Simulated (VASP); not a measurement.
## GaP: X-ray absorption with a core hole

Wanted: the near-edge structure of GaP. The cell is of the wurtzite type, one of the forms listed for this formula. The start is a computed cell from the Materials Project.

Method: LDA; plane waves and PAW (Ga_d, P), in the first sound run; inputs show where later runs differ, in VASP 6.6.1.

## Step 1: The host crystal

The structure is hexagonal, space group P6_3mc (No. 186). The conventional cell has a = 3.842 Å, b = 3.842 Å, c = 6.333 Å, α = 90.00°, β = 90.00°, γ = 120.00°. Nearest to Ga lie 4 P at 2.36 to 2.37 Å. Nearest to P lie 4 Ga at 2.36 to 2.37 Å. Farther neighbours are not listed.

## Step 2: Relaxation

The atoms are relaxed first inside the given cell, which is kept (ISIF = 2), since local probes depend on the positions.

File INCAR:

```
SYSTEM = GaP
PREC = Accurate
ENCUT = 400
EDIFF = 1E-06
NELM = 100
ISMEAR = 0
SIGMA = 0.05
LREAL = .FALSE.
ALGO = Normal
GGA = CA
NBANDS = 24
LWAVE = .FALSE.
LCHARG = .FALSE.
KPAR = 8
IBRION = 2
NSW = 60
ISIF = 2
EDIFFG = -0.01
```

File POSCAR:

```
GaP
1.0
    3.8417188846      0.0000000000      0.0000000000
   -1.9208594423      3.3270261483      0.0000000000
    0.0000000000      0.0000000000      6.3329327300
Ga P
2 2
Direct
    0.3333333333      0.6666666667      0.0000544900
    0.6666666667      0.3333333333      0.5000544900
    0.3333333333      0.6666666667      0.3739455100
    0.6666666667      0.3333333333      0.8739455100
```

File KPOINTS:

```
Automatic mesh
0
Gamma
7 7 4
0 0 0
```

The projector-augmented-wave data sets are Ga_d and P (PBE family, release 64).

Launch:

```bash
mpirun -np 8 vasp_std
```

Output:

```text
[banner, memory and clock lines left out]
running    8 mpi-ranks, on    1 nodes
 distrk:  each k-point on    1 cores,    8 groups
 distr:  one band on    1 cores,    1 groups

 POSCAR found type information on POSCAR GaP
 POSCAR found :  2 types and       4 ions
|                                                                             |
|           W    W    AA    RRRRR   N    N  II  N    N   GGGG   !!!           |
|           W    W   A  A   R    R  NN   N  II  NN   N  G    G  !!!           |
|           W    W  A    A  R    R  N N  N  II  N N  N  G       !!!           |
|           W WW W  AAAAAA  RRRRR   N  N N  II  N  N N  G  GGG   !            |
|           WW  WW  A    A  R   R   N   NN  II  N   NN  G    G                |
|           W    W  A    A  R    R  N    N  II  N    N   GGGG   !!!           |
|                                                                             |
|     For optimal performance we recommend to set                             |
|       NCORE = 2 up to number-of-cores-per-socket                            |
|     NCORE specifies how many cores store one orbital (NPAR=cpu/NCORE).      |
|     This setting can greatly improve the performance of VASP for DFT.       |
|     The default, NCORE=1 might be grossly inefficient on modern             |
|     multi-core architectures or massively parallel machines. Do your        |
|     Unfortunately you need to use the default for GW and RPA                |
|     calculations (for HF NCORE is supported but not extensively tested      |
|     yet).                                                                   |
|                                                                             |

|                                                                             |
|               ----> ADVICE to this user running VASP <----                  |
|                                                                             |
|     You enforced a specific xc type in the INCAR file but a different       |
|     [... a line on the potential file left out ...]
|     I HOPE YOU KNOW WHAT YOU ARE DOING!                                     |
|                                                                             |

 LDA part: xc-table for (Slater(with rela. corr.)+CA(PZ))
 , standard interpolation
 POSCAR, INCAR and KPOINTS ok, starting setup
 FFT: planning ... GRIDC
 FFT: planning ... GRID_SOFT
 FFT: planning ... GRID
 WAVECAR not read
 entering main loop
       N       E                     dE             d eps       ncg     rms          rms(c)
DAV:   1     0.217989962354E+03    0.21799E+03   -0.15216E+04  1184   0.189E+03
DAV:   2     0.207617963912E+01   -0.21591E+03   -0.20935E+03  1272   0.423E+02
DAV:   3    -0.209412066350E+02   -0.23017E+02   -0.22914E+02  1392   0.115E+02
DAV:   4    -0.215828550901E+02   -0.64165E+00   -0.64111E+00  1480   0.213E+01
DAV:   5    -0.215968586524E+02   -0.14004E-01   -0.13997E-01  1488   0.270E+00    0.498E+00
DAV:   6    -0.210329943265E+02    0.56386E+00   -0.10901E+00  1656   0.161E+01    0.290E+00
DAV:   7    -0.209490639753E+02    0.83930E-01   -0.38309E-01  1400   0.352E+00    0.121E+00
DAV:   8    -0.209412552685E+02    0.78087E-02   -0.64013E-02  1472   0.330E+00    0.219E-01
DAV:   9    -0.209405711639E+02    0.68410E-03   -0.95850E-03  1512   0.178E+00    0.632E-02
DAV:  10    -0.209405444260E+02    0.26738E-04   -0.10644E-03  1560   0.371E-01    0.338E-02
DAV:  11    -0.209405788517E+02   -0.34426E-04   -0.19082E-04  1728   0.117E-01    0.250E-02
DAV:  12    -0.209405694100E+02    0.94417E-05   -0.33267E-05  1496   0.498E-02    0.156E-02
DAV:  13    -0.209405692715E+02    0.13849E-06   -0.18896E-06  1104   0.822E-03
   1 F= -.20940569E+02 E0= -.20940569E+02  d E =-.209406E+02
 curvature:   0.00 expect dE= 0.000E+00 dE for cont linesearch  0.000E+00
 trial: gam= 0.00000 g(F)=  0.823E-05 g(S)=  0.000E+00 ort = 0.000E+00 (trialstep = 0.100E+01)
 search vector abs. value=  0.823E-05
 reached required accuracy - stopping structural energy minimisation
```

Wall time 7.6 s (8 MPI ranks of AMD EPYC 7R43, shared host); peak memory 1.1 GiB.

Lines that name or quote the potential files are left out of all logs, and their timing lines are given in words.

OUTCAR, selected parts (step 2):

```text
ion  position               nearest neighbor table
   1  0.333  0.667  0.000-   4 2.36   4 2.36   4 2.36   3 2.37
   2  0.667  0.333  0.500-   3 2.36   3 2.36   3 2.36   4 2.37
   3  0.333  0.667  0.374-   2 2.36   2 2.36   2 2.36   1 2.37
   4  0.667  0.333  0.874-   1 2.36   1 2.36   1 2.36   2 2.37

  LATTYP: Found a hexagonal cell.
 ALAT       =     3.8417188846
 C/A-ratio  =     1.6484633364

 Subroutine GETGRP returns: Found 12 space group operations
 (whereof  6 operations were pure point group operations)

The static configuration has the point symmetry C_3v.
 The point group associated with its full space group is C_6v.

 Found     24 irreducible k-points:

   k-points           NKPTS =     24   k-points in BZ     NKDIM =     24   number of bands    NBANDS=     24

   dimension x,y,z NGX =    28 NGY =   28 NGZ =   42
   dimension x,y,z NGXF=    56 NGYF=   56 NGZF=   84

   ENCUT  =  400.0 eV  29.40 Ry    5.42 a.u.   6.26  6.26 10.33*2*pi/ulx,y,z

   NELECT =      36.0000    total number of electrons

 k-points in reciprocal lattice and weights: Automatic mesh
   0.00000000  0.00000000  0.00000000       0.005
   0.14285714  0.00000000  0.00000000       0.031
   0.28571429 -0.00000000  0.00000000       0.031
   0.42857143 -0.00000000  0.00000000       0.031
   0.14285714  0.14285714  0.00000000       0.031
   0.28571429  0.14285714  0.00000000       0.061
   0.42857143  0.14285714  0.00000000       0.031
   0.28571429  0.28571429  0.00000000       0.031
   0.00000000  0.00000000  0.25000000       0.010
[...]
0.42857143  0.14285714  0.50000000       0.031
   0.28571429  0.28571429  0.50000000       0.031

 average (electrostatic) potential at core
       1 -65.0224       2 -65.0224       3 -83.3474       4 -83.3474

 E-fermi :   4.7816

 k-point     1 :       0.0000    0.0000    0.0000
  band No.  band energies     occupation
    ...
     14       3.2706      2.00000
     15       3.2706      2.00000
     16       4.3440      2.00000
     17       4.5320      2.00000
     18       4.5320      2.00000
     19       5.7460      0.00000
     20       6.1845      0.00000
     21       8.0888      0.00000
     22       8.0888      0.00000
     23       8.4689      0.00000
    ...

 k-point     2 :       0.1429    0.0000    0.0000
  band No.  band energies     occupation
    ...
     14       1.8054      2.00000
     15       2.8704      2.00000
     16       2.9418      2.00000
     17       4.0607      2.00000
     18       4.2579      2.00000
     19       6.6412      0.00000
     20       7.0957      0.00000
     21       8.1643      0.00000
     22       8.5667      0.00000
     23       8.8808      0.00000
    ...

 k-point     3 :       0.2857   -0.0000    0.0000
  band No.  band energies     occupation
    ...
     14       0.2250      2.00000
     15       0.8245      2.00000
     16       2.2093      2.00000
     17       3.2053      2.00000
     18       3.7173      2.00000
     19       6.2907      0.00000
     20       7.4704      0.00000
     21       8.6479      0.00000
     22       9.1148      0.00000
     23       9.2417      0.00000
    ...

  Total       -1.4509300     -1.4509300     -1.4651635      0.0000000      0.0000000      0.0000000
  in kB      -28.7190693    -28.7190693    -29.0008008      0.0000000      0.0000000      0.0000000
  external PRESSURE =     -28.8129798 kB  Pullay stress =       0.0000000 kB

  energy-cutoff  :      400.00
  volume of cell :       80.94
      direct lattice vectors                 reciprocal lattice vectors
     3.841718885  0.000000000  0.000000000     0.260300150  0.150284361  0.000000000
    -1.920859442  3.327026148  0.000000000     0.000000000  0.300568723  0.000000000
     0.000000000  0.000000000  6.332932730     0.000000000  0.000000000  0.157904725

 POSITION                                       TOTAL-FORCE (eV/Angst)
 -----------------------------------------------------------------------------------
     -0.00000      2.21802      0.00035         0.000000      0.000000     -0.006531
      1.92086      1.10901      3.16681        -0.000000     -0.000000     -0.006531
     -0.00000      2.21802      2.36817        -0.000000     -0.000000      0.006531
      1.92086      1.10901      5.53464         0.000000      0.000000      0.006531
 -----------------------------------------------------------------------------------
    total drift:                               -0.000000     -0.000000      0.000028

  FREE ENERGIE OF THE ION-ELECTRON SYSTEM (eV)
  ---------------------------------------------------
  free  energy   TOTEN  =       -20.9405692715 eV

  energy  without entropy=      -20.9405692715  energy(sigma->0) =      -20.94056927

 reached required accuracy - stopping structural energy minimisation

[... 3 further parts left out ...]
```

The PAW data sets were made with PBE, though LDA sets exist; this is a small mismatch. The run keeps the 12 symmetry operations of its start, so it cannot find a distortion of lower symmetry.

Hardly anything moved in the relaxation; the energy changed by under 0.2 meV an atom.

This step gave:

```yaml
free_energy_toten: -20.94 eV
fermi_energy: 4.782 eV
pressure: -2.881 GPa
```

At LDA, with these data sets, the largest force is down to 0.0065 eV/Å.

## Step 3: Supercell without a hole

This step: LDA; plane waves and PAW (Ga_d, Ga_d, P) (VASP 6.6.1).

System of this step: GaP. The structure is hexagonal, space group P6_3mc (No. 186). The conventional cell has a = 3.842 Å, b = 3.842 Å, c = 6.333 Å, α = 90.00°, β = 90.00°, γ = 120.00°. Ga has 4 P at 2.36 to 2.37 Å nearest. P has 4 Ga at 2.36 to 2.37 Å nearest. Farther neighbours are not listed.

The cell without a hole gives, with ICORELEVEL = 1, the Kohn-Sham core levels of the initial state. It is a supercell, which puts a hole 6.3 Å from its nearest image.

File INCAR:

```
SYSTEM = GaP
PREC = Accurate
ENCUT = 400
EDIFF = 1E-06
NELM = 100
ISMEAR = 0
SIGMA = 0.05
LREAL = .FALSE.
ALGO = Normal
GGA = CA
NBANDS = 89
LWAVE = .FALSE.
LCHARG = .FALSE.
NCORE = 8
ICORELEVEL = 1
```

File POSCAR:

```
GaP
1.0
    7.6834377600      0.0000000000      0.0000000000
   -3.8417188800      6.6540523000      0.0000000000
    0.0000000000      0.0000000000      6.3329327300
Ga Ga P
1 7 8
Direct
    0.1666666650      0.3333333350      0.0000544900
    0.1666666650      0.8333333350      0.0000544900
    0.6666666650      0.3333333350      0.0000544900
    0.6666666650      0.8333333350      0.0000544900
    0.3333333350      0.1666666650      0.5000544900
    0.3333333350      0.6666666650      0.5000544900
    0.8333333350      0.1666666650      0.5000544900
    0.8333333350      0.6666666650      0.5000544900
    0.1666666650      0.3333333350      0.3739455100
    0.1666666650      0.8333333350      0.3739455100
    0.6666666650      0.3333333350      0.3739455100
    0.6666666650      0.8333333350      0.3739455100
    0.3333333350      0.1666666650      0.8739455100
    0.3333333350      0.6666666650      0.8739455100
    0.8333333350      0.1666666650      0.8739455100
    0.8333333350      0.6666666650      0.8739455100
```

File KPOINTS:

```
Automatic mesh
0
Gamma
2 2 2
0 0 0
```

PAW data sets: Ga_d, Ga_d and P (PBE family, release 64).

Launch:

```bash
mpirun -np 8 vasp_std
```

Output:

```text
[banner, memory and clock lines left out]
running    8 mpi-ranks, on    1 nodes
 distrk:  each k-point on    8 cores,    1 groups
 distr:  one band on    8 cores,    1 groups

 POSCAR found type information on POSCAR GaGaP
 POSCAR found :  3 types and      16 ions
 [... a notice as in an earlier step ...]

 [... a notice as in an earlier step ...]

 LDA part: xc-table for (Slater(with rela. corr.)+CA(PZ))
 , standard interpolation
 POSCAR, INCAR and KPOINTS ok, starting setup
 FFT: planning ... GRIDC
 FFT: planning ... GRID_SOFT
 FFT: planning ... GRID
 WAVECAR not read
 entering main loop
       N       E                     dE             d eps       ncg     rms          rms(c)
DAV:   1     0.141065815241E+04    0.14107E+04   -0.52505E+04   776   0.206E+03
DAV:   2     0.202387415860E+03   -0.12083E+04   -0.11529E+04   768   0.608E+02
DAV:   3    -0.609804601255E+02   -0.26337E+03   -0.24873E+03   856   0.194E+02
DAV:   4    -0.843190005227E+02   -0.23339E+02   -0.22907E+02   868   0.570E+01
DAV:   5    -0.859257530306E+02   -0.16068E+01   -0.16017E+01  1048   0.150E+01    0.101E+01
DAV:   6    -0.835759159967E+02    0.23498E+01   -0.46363E+00  1063   0.177E+01    0.590E+00
DAV:   7    -0.832336713190E+02    0.34224E+00   -0.19163E+00   854   0.415E+00    0.228E+00
DAV:   8    -0.832087637282E+02    0.24908E-01   -0.33907E-01   830   0.452E+00    0.584E-01
DAV:   9    -0.832069794762E+02    0.17843E-02   -0.52104E-02   920   0.244E+00    0.160E-01
DAV:  10    -0.832077660986E+02   -0.78662E-03   -0.12212E-02   950   0.111E+00    0.897E-02
DAV:  11    -0.832079092651E+02   -0.14317E-03   -0.16888E-03   903   0.350E-01    0.559E-02
DAV:  12    -0.832079711749E+02   -0.61910E-04   -0.46299E-04   928   0.239E-01    0.208E-02
DAV:  13    -0.832079650985E+02    0.60765E-05   -0.11158E-04   836   0.152E-01    0.929E-03
DAV:  14    -0.832079693562E+02   -0.42577E-05   -0.46478E-05   960   0.305E-02    0.904E-03
DAV:  15    -0.832079698576E+02   -0.50148E-06   -0.15714E-06   534   0.272E-02
   1 F= -.83207970E+02 E0= -.83207970E+02  d E =-.472285E-12
```

The job ended after 18 s (8 MPI ranks; peak memory 0.8 GiB; 2.4 min of CPU time).

From OUTCAR (step 3):

```text
  LATTYP: Found a hexagonal cell.
 ALAT       =     7.6834377600
 C/A-ratio  =     0.8242316692

 Subroutine GETGRP returns: Found  6 space group operations
 (whereof  2 operations were pure point group operations)

The static configuration has the point symmetry C_1h.
 The point group associated with its full space group is C_3v.

 Found      4 irreducible k-points:

   k-points           NKPTS =      4   k-points in BZ     NKDIM =      4   number of bands    NBANDS=     89

   dimension x,y,z NGX =    50 NGY =   50 NGZ =   42
   dimension x,y,z NGXF=   100 NGYF=  100 NGZF=   84

   ENCUT  =  400.0 eV  29.40 Ry    5.42 a.u.  12.53 12.53 10.33*2*pi/ulx,y,z

   NELECT =     144.0000    total number of electrons

 the core state eigenenergies are
   1-  1s -10219.7176  2s  -1253.1281  2p  -1089.5932  3s   -138.9085  3p    -89.6315

   2-  1s -10219.7140  2s  -1253.1246  2p  -1089.5897  3s   -138.9067  3p    -89.6297

   3-  1s -10219.7140  2s  -1253.1246  2p  -1089.5897  3s   -138.9067  3p    -89.6297

   4-  1s -10219.7140  2s  -1253.1246  2p  -1089.5897  3s   -138.9067  3p    -89.6297

   5-  1s -10219.7144  2s  -1253.1250  2p  -1089.5901  3s   -138.9069  3p    -89.6300

   6-  1s -10219.7144  2s  -1253.1250  2p  -1089.5901  3s   -138.9069  3p    -89.6300

   7-  1s -10219.7144  2s  -1253.1250  2p  -1089.5901  3s   -138.9069  3p    -89.6300

   8-  1s -10219.7150  2s  -1253.1256  2p  -1089.5907  3s   -138.9073  3p    -89.6303

   9-  1s  -2072.7191  2s   -163.0554  2p   -113.5124
  10-  1s  -2072.7190  2s   -163.0553  2p   -113.5123
  11-  1s  -2072.7190  2s   -163.0553  2p   -113.5123
  12-  1s  -2072.7190  2s   -163.0553  2p   -113.5123
  13-  1s  -2072.7190  2s   -163.0553  2p   -113.5123
  14-  1s  -2072.7190  2s   -163.0553  2p   -113.5123
  15-  1s  -2072.7190  2s   -163.0553  2p   -113.5123
  16-  1s  -2072.7190  2s   -163.0553  2p   -113.5123

 E-fermi :   4.7981

 k-point     1 :       0.0000    0.0000    0.0000
  band No.  band energies     occupation
    ...
     68       3.3251      2.00000
     69       3.3251      2.00000
     70       4.3639      2.00000
     71       4.5561      2.00000
     72       4.5561      2.00000
     73       5.7478      0.00000
     74       5.9135      0.00000
     75       5.9135      0.00000
     76       5.9135      0.00000
     77       6.2020      0.00000
    ...

 k-point     2 :       0.5000    0.0000    0.0000
  band No.  band energies     occupation
    ...
     68       2.3807      2.00000
     69       3.4777      2.00000
     70       3.4777      2.00000
     71       3.8700      2.00000
     72       3.8700      2.00000
     73       6.4132      0.00000
     74       6.4132      0.00000
     75       7.1170      0.00000
     76       7.1170      0.00000
     77       7.4741      0.00000
    ...

  Total       -4.6868899     -4.6868899     -6.9343594      0.0000000     -0.0000000      0.0000000
  in kB      -23.1925592    -23.1925593    -34.3139145      0.0000000     -0.0000000      0.0000000
  external PRESSURE =     -26.8996776 kB  Pullay stress =       0.0000000 kB

  energy-cutoff  :      400.00
  volume of cell :      323.78
      direct lattice vectors                 reciprocal lattice vectors
     7.683437760  0.000000000  0.000000000     0.130150075  0.075142181  0.000000000
    -3.841718880  6.654052300  0.000000000     0.000000000  0.150284361  0.000000000
     0.000000000  0.000000000  6.332932730     0.000000000  0.000000000  0.157904725

 POSITION                                       TOTAL-FORCE (eV/Angst)
 -----------------------------------------------------------------------------------
     -0.00000      2.21802      0.00035        -0.000000      0.000000     -0.000646
     -1.92086      5.54504      0.00035         0.000073      0.000042     -0.000634
      3.84172      2.21802      0.00035        -0.000000     -0.000085     -0.000634
      1.92086      5.54504      0.00035        -0.000073      0.000042     -0.000634
      1.92086      1.10901      3.16681         0.000001     -0.000001     -0.000606
      0.00000      4.43603      3.16681        -0.000000      0.000001     -0.000606
      5.76258      1.10901      3.16681        -0.000001     -0.000001     -0.000606
      3.84172      4.43603      3.16681        -0.000000      0.000000     -0.000676
     -0.00000      2.21802      2.36817        -0.000000      0.000000      0.000768
     -1.92086      5.54504      2.36817         0.000020      0.000012      0.000611
      3.84172      2.21802      2.36817        -0.000000     -0.000023      0.000611
      1.92086      5.54504      2.36817        -0.000020      0.000012      0.000611
      1.92086      1.10901      5.53464         0.000197     -0.000114      0.000598
      0.00000      4.43603      5.53464         0.000000      0.000227      0.000598
      5.76258      1.10901      5.53464        -0.000197     -0.000114      0.000598
      3.84172      4.43603      5.53464        -0.000000      0.000000      0.000647
 -----------------------------------------------------------------------------------
    total drift:                               -0.000010      0.000008     -0.000699

  FREE ENERGIE OF THE ION-ELECTRON SYSTEM (eV)
  ---------------------------------------------------
  free  energy   TOTEN  =       -83.2079698576 eV

  energy  without entropy=      -83.2079698576  energy(sigma->0) =      -83.20796986

[... 4 further parts left out ...]
```

These are scalar-relativistic Kohn-Sham levels of the ground state, with no core hole, so they are not binding energies.

Numbers from this step:

```
free energy (TOTEN) : -83.2080 eV
Fermi energy        : 4.798 eV
pressure            : -2.690 GPa
```

The two shallowest core shells, for the first atom of each element alone. Core levels, by row:

| atom | shell | level below the valence-band top (eV) |
| --- | --- | --- |
| Ga1 | 3s | 143.5 |
| Ga1 | 3p | 94.19 |
| P9 | 2s | 167.6 |
| P9 | 2p | 118.1 |

[end of part 1 of 2]

[Lines on the potential files, build, host, timing and source positions are cut from VASP's logs without a mark.]

[Logs are printed without paths, hosts, clocks, repeated set-up lines and the standing remarks that a program may print on its own settings, such as how far it seeks lower states.]

[Hosts, paths, dates, database ids (printed as entryN), source tags and the programs' standing remarks are cut or masked in the printed files.]
